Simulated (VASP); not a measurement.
# RbCuBr2: structure and properties in VASP, part 4 of 4

Wanted: the relaxed cell of RbCuBr2 and its properties. The cell is invented: it takes the structure of a Materials Project entry for RbBr (space group 221 there), with some of its atoms replaced by other elements, volume scaled by an estimate. It may not be a known or stable phase. Left out of this account: 1 further run (phonons: its modes failed a check).

VASP 6.6.1; SCAN with D4; plane waves and PAW (Rb_sv, Br, Cu); invented cell.

So far, gap on the k-mesh (eV): step 3 (rough relaxation of the start cell) 1.42; step 4 (full relaxation (SCAN + D4)) 1.44; step 5 (density, ELF and potential (SCAN + D4)) 1.45. The relaxed cell has a = 3.634, c = 7.727 Å (conventional setting).

**7. Total and projected DOS (SCAN + D4)**

Here the states are counted by energy and projected on the atoms. The mesh is finer than in the run before.

File INCAR:

```
SYSTEM = RbCuBr2
PREC = Accurate
ENCUT = 400
EDIFF = 1E-06
NELM = 100
ISMEAR = -5
SIGMA = 0.05
LREAL = .FALSE.
ALGO = Normal
METAGGA = SCAN
IVDW = 13
LASPH = .TRUE.
NBANDS = 31
LORBIT = 11
LWAVE = .FALSE.
LCHARG = .FALSE.
KPAR = 2
NEDOS = 2001
```

File POSCAR:

```
RbCuBr2
1.0
    3.6341303008      0.0000000000      0.0000000000
    0.0000000000      3.6341303008      0.0000000000
    0.0000000000      0.0000000000      7.7266879608
Rb Br Cu
1 2 1
Direct
    0.0000000000      0.0000000000      0.5000000000
    0.5000000000      0.5000000000      0.7868635177
    0.5000000000      0.5000000000      0.2131364823
    0.0000000000      0.0000000000      0.0000000000
```

File KPOINTS:

```
Automatic mesh
0
Gamma
9 9 5
0 0 0
```

Potentials, in the order of the species: Rb_sv, Br and Cu (PBE family, release 64).

Started as:

```bash
$ mpirun -np 2 vasp_std
```

Output:

```text
[... set-up lines as in an earlier step ...]
 entering main loop
       N       E                     dE             d eps       ncg     rms          rms(c)
DAV:   1     0.173289891515E+03    0.17329E+03   -0.12328E+04  2790   0.916E+02
DAV:   2    -0.593661644247E+02   -0.23266E+03   -0.20976E+03  3029   0.239E+02
DAV:   3    -0.850840664886E+02   -0.25718E+02   -0.25110E+02  4261   0.849E+01
DAV:   4    -0.859618127515E+02   -0.87775E+00   -0.86344E+00  4132   0.128E+01
DAV:   5    -0.860048987263E+02   -0.43086E-01   -0.43078E-01  3773   0.249E+00    0.614E+00
DAV:   6    -0.779132385083E+02    0.80917E+01   -0.86062E+00  4105   0.321E+01    0.513E+00
DAV:   7    -0.774848147173E+02    0.42842E+00   -0.16702E+00  3706   0.235E+01    0.248E+00
DAV:   8    -0.774939839975E+02   -0.91693E-02   -0.49763E-01  4061   0.692E+00    0.107E+00
DAV:   9    -0.774901671956E+02    0.38168E-02   -0.69807E-02  4073   0.409E+00    0.244E-01
DAV:  10    -0.774895867476E+02    0.58045E-03   -0.50138E-03  4061   0.598E-01    0.125E-01
DAV:  11    -0.774895495305E+02    0.37217E-04   -0.81867E-04  4208   0.223E-01    0.595E-02
DAV:  12    -0.774895667473E+02   -0.17217E-04   -0.18830E-04  3722   0.184E-01    0.172E-02
DAV:  13    -0.774895738754E+02   -0.71282E-05   -0.26415E-05  3196   0.285E-02    0.395E-03
DAV:  14    -0.774895751943E+02   -0.13189E-05   -0.61047E-07  2958   0.564E-03    0.272E-03
DAV:  15    -0.774895765411E+02   -0.13468E-05   -0.22239E-07  2011   0.622E-03    0.109E-03
DAV:  16    -0.774895780522E+02   -0.15111E-05   -0.16824E-07  1899   0.277E-03    0.419E-04
DAV:  17    -0.774895777623E+02    0.28991E-06   -0.77346E-08  1759   0.385E-03
   1 F= -.77772092E+02 E0= -.77772092E+02  d E =0.000000E+00
```

The job ended after 4.4 min (2 MPI ranks of AMD EPYC 7R43, shared host; peak memory 0.39 GiB; 8.8 min of CPU time).

OUTCAR, selected parts (step 7):

```text
   k-points           NKPTS =     45   k-points in BZ     NKDIM =     45   number of bands    NBANDS=     31

   NELECT =      34.0000    total number of electrons

 E-fermi :   2.0510

 k-point     1 :       0.0000    0.0000    0.0000
  band No.  band energies     occupation
    ...
     13       1.2739      2.00000
     14       1.4823      2.00000
     15       1.6329      2.00000
     16       1.9970      2.00000
     17       1.9970      2.00000
     18       3.5074      0.00000
     19       6.3825      0.00000
     20       6.9214      0.00000
     21       7.4211      0.00000
     22      10.1316      0.00000
    ...

  DFT-D4 for vdW energy calculation

  Edisp (eV):   -0.28251

  Total      -0.11694    -0.11694     0.02913     0.00000     0.00000    -0.00000
  in kB      -1.83601    -1.83601     0.45731     0.00000     0.00000    -0.00000
  external pressure =       -1.07 kB  Pullay stress =        0.00 kB

 POSITION                                       TOTAL-FORCE (eV/Angst)
 -----------------------------------------------------------------------------------
      0.00000      0.00000      3.86334        -0.000000      0.000000      0.000000
      1.81707      1.81707      6.07985        -0.000000      0.000000     -0.000428
      1.81707      1.81707      1.64684         0.000000     -0.000000      0.000428
      0.00000      0.00000      0.00000        -0.000000      0.000000      0.000000
 -----------------------------------------------------------------------------------
    total drift:                                0.000000     -0.000000     -0.000000

  FREE ENERGIE OF THE ION-ELECTRON SYSTEM (eV)
  ---------------------------------------------------
  free  energy   TOTEN  =       -77.7720920721 eV

  energy  without entropy=      -77.7720920721  energy(sigma->0) =      -77.77209207

[... 6 parts as in an earlier step ...]

[... 10 further parts left out ...]
```

This step gave:

```yaml
irreducible_k_points: 45
free_energy_toten: -77.7721 eV
fermi_energy: 2.051 eV
pressure: -0.1072 GPa
valence_top_at_k: 0.4444, 0, 0.4
gap_on_the_k_mesh: 1.458 eV
least_direct_gap_on_the_k_mesh: 1.510 eV
```

The density of states has structure finer than the step of the table below, so its rows give means over 1 eV, whole bins alone (the curve runs from -12.0 to 8.12 eV). Peaks (eV: height): total -11.0: 21.7, -0.4: 27.0, -0.2: 27.7, -0.1: 21.8; Cu d -0.5: 13.8, -0.4: 24.5, -0.2: 23.6, -0.1: 17.5; Br p -4.2: 1.97, -3.5: 5.32, -1.8: 4.62, -0.1: 2.64; Cu s -4.2: 0.313, 2.9: 1.53; Rb p -11.6: 17.7, -11.0: 19.0.

States under -12.0 eV and over 8.1 eV are left out; flat bands give spikes narrower than the energy grid, so sums over such rows miss the true count of states. The density of states by energy, zero at the valence-band top; means over each step; values in states/eV/cell:

```
energy (eV)   total     Cu d     Br p     Cu s     Rb p
        -11    5.42   1.9e-4   0.0148   3.0e-4     4.78
        -10       0        0        0        0        0
         -9       0        0        0        0        0
         -8       0        0        0        0        0
         -7       0        0        0        0        0
         -6       0        0        0        0        0
         -5   0.226  0.00217   0.0890   0.0160  0.00236
         -4    3.39   0.0468     1.54    0.105   0.0386
         -3    3.34    0.165     1.67   0.0114   0.0341
         -2    4.67    0.420     2.53  0.00413   0.0380
         -1    2.48     1.97    0.232  0.00279  0.00250
          0    8.21     7.16    0.520  0.00176  0.00725
          1       0        0        0   5.5e-6        0
          2   0.549  0.00900   0.0547    0.197  0.00284
          3    1.43  0.00854    0.232    0.487  0.00562
          4  0.0293   3.1e-4  0.00116   1.7e-4   8.2e-5
          5    2.21   0.0130   0.0861  0.00891   0.0209
          6    3.10   0.0306    0.159   0.0199   0.0426
          7    2.52   0.0375    0.180   0.0161   0.0384
```

The gap on this mesh is 1.46 eV. In the top eV of the valence band the largest shares in the PAW spheres are Cu d 88 % and Br p 5 %. The rest lies in smaller channels or between the spheres.

**8. Elastic tensor by finite strains (SCAN + D4)**

IBRION = 6 with ISIF = 3 strains the cell both ways at fixed fractional positions, and adds the ions' share afterwards from the force constants. Stress converges slowly with the basis, so the cutoff is raised.

File INCAR:

```
SYSTEM = RbCuBr2
PREC = Accurate
ENCUT = 500
EDIFF = 1E-07
NELM = 100
ISMEAR = -1
SIGMA = 0.05
LREAL = .FALSE.
ALGO = Normal
METAGGA = SCAN
IVDW = 13
LASPH = .TRUE.
NBANDS = 23
LORBIT = 11
LWAVE = .FALSE.
LCHARG = .FALSE.
KPAR = 2
IBRION = 6
NFREE = 2
POTIM = 0.015
ISIF = 3
NSW = 1
```

POSCAR is that of step 7.

File KPOINTS:

```
Automatic mesh
0
Gamma
6 6 3
0 0 0
```

Started as:

```bash
$ mpirun -np 2 vasp_std
```

Output:

```text
[... set-up lines as in an earlier step ...]
 entering main loop
       N       E                     dE             d eps       ncg     rms          rms(c)
DAV:   1     0.206191182703E+03    0.20619E+03   -0.14870E+04   927   0.148E+03
DAV:   2    -0.525406520883E+02   -0.25873E+03   -0.24444E+03   993   0.332E+02
DAV:   3    -0.845048129797E+02   -0.31964E+02   -0.30900E+02  1429   0.118E+02
DAV:   4    -0.859387645220E+02   -0.14340E+01   -0.14241E+01  1260   0.205E+01
[...]
DAV:  16    -0.774996571001E+02   -0.99819E-06   -0.75097E-08   789   0.225E-03    0.326E-04
DAV:  17    -0.774996568245E+02    0.27565E-06   -0.26656E-08   740   0.239E-03    0.128E-04
DAV:  18    -0.774996568236E+02    0.85538E-09   -0.67271E-09   719   0.135E-03
   1 F= -.77782171E+02 E0= -.77782171E+02  d E =-.638485E-07
[... from here on, the cycles between the ionic steps are left out ...]
   2 F= -.77780168E+02 E0= -.77780168E+02  d E =-.960711E-07
   3 F= -.77775402E+02 E0= -.77775402E+02  d E =-.425855E-07
   4 F= -.77780168E+02 E0= -.77780168E+02  d E =-.960883E-07
   5 F= -.77775402E+02 E0= -.77775402E+02  d E =-.425946E-07
   6 F= -.77778494E+02 E0= -.77778494E+02  d E =-.837987E-07
   7 F= -.77773145E+02 E0= -.77773145E+02  d E =-.520917E-07
   8 F= -.77783167E+02 E0= -.77783167E+02  d E =-.638982E-07
   9 F= -.77783167E+02 E0= -.77783167E+02  d E =-.639043E-07
  10 F= -.77782493E+02 E0= -.77782493E+02  d E =-.635137E-07
  11 F= -.77782493E+02 E0= -.77782493E+02  d E =-.635073E-07
  12 F= -.77782495E+02 E0= -.77782495E+02  d E =-.634338E-07
  13 F= -.77782495E+02 E0= -.77782495E+02  d E =-.634549E-07
  14 F= -.77781956E+02 E0= -.77781956E+02  d E =-.638664E-07
[...]
hard stop encountered!  aborting job ...
[...]
soft stop encountered!  aborting job ...
  15 F= -.77781980E+02 E0= -.77781980E+02  d E =-.638564E-07
 deleting file STOPCAR
```

The job ended after 32 min (2 MPI ranks; peak memory 0.51 GiB).

The run was stopped at its time limit, by a STOPCAR file.

More ranks or a longer limit would be the way on.

**9. What came out**

| Item | Value |
| --- | --- |
| relaxed volume | 25.51 Å³/atom |
| relaxed conventional cell a, b, c | 3.634, 3.634, 7.727 Å |
| space group after relaxing, within 0.02 Å | P4/mmm (No. 123) |
| band gap | 1.44 eV, indirect (least direct gap of that run 1.51 eV) |
| gap among the points of the DOS mesh alone, an upper bound | 1.46 eV |

**Reading.** With SCAN + D4, RbCuBr2 relaxes to 25.51 Å³/atom in space group P4/mmm (held by the symmetry of the run) and has an indirect gap of 1.44 eV. Not obtained: elastic tensor by finite strains (SCAN + D4), because the run hit its time limit. Band structure (SCAN + D4): On this path the gap is indirect, 1.44 eV, with the valence top at R and the conduction bottom at Γ. The least direct gap is 1.51 eV. Semilocal functionals usually underestimate gaps. Spin-orbit coupling is left out; it would split some degenerate bands. No search among competing phases was made. All values are for a static lattice at zero temperature.

[Lines on the potential files, build, host, timing and source positions are cut from VASP's logs without a mark.]

[Logs are printed without paths, hosts, clocks, repeated set-up lines and the standing remarks that a program may print on its own settings, such as how far it seeks lower states.]

[Hosts, paths, dates, database ids (printed as entryN), source tags and the programs' standing remarks are cut or masked in the printed files.]

[A measured line is paired with the nearest computed mode of its activity, which favours agreement.]

[In band tables of VASP the shares of atoms and orbitals are scaled to a sum of 1 inside the atoms' spheres.]
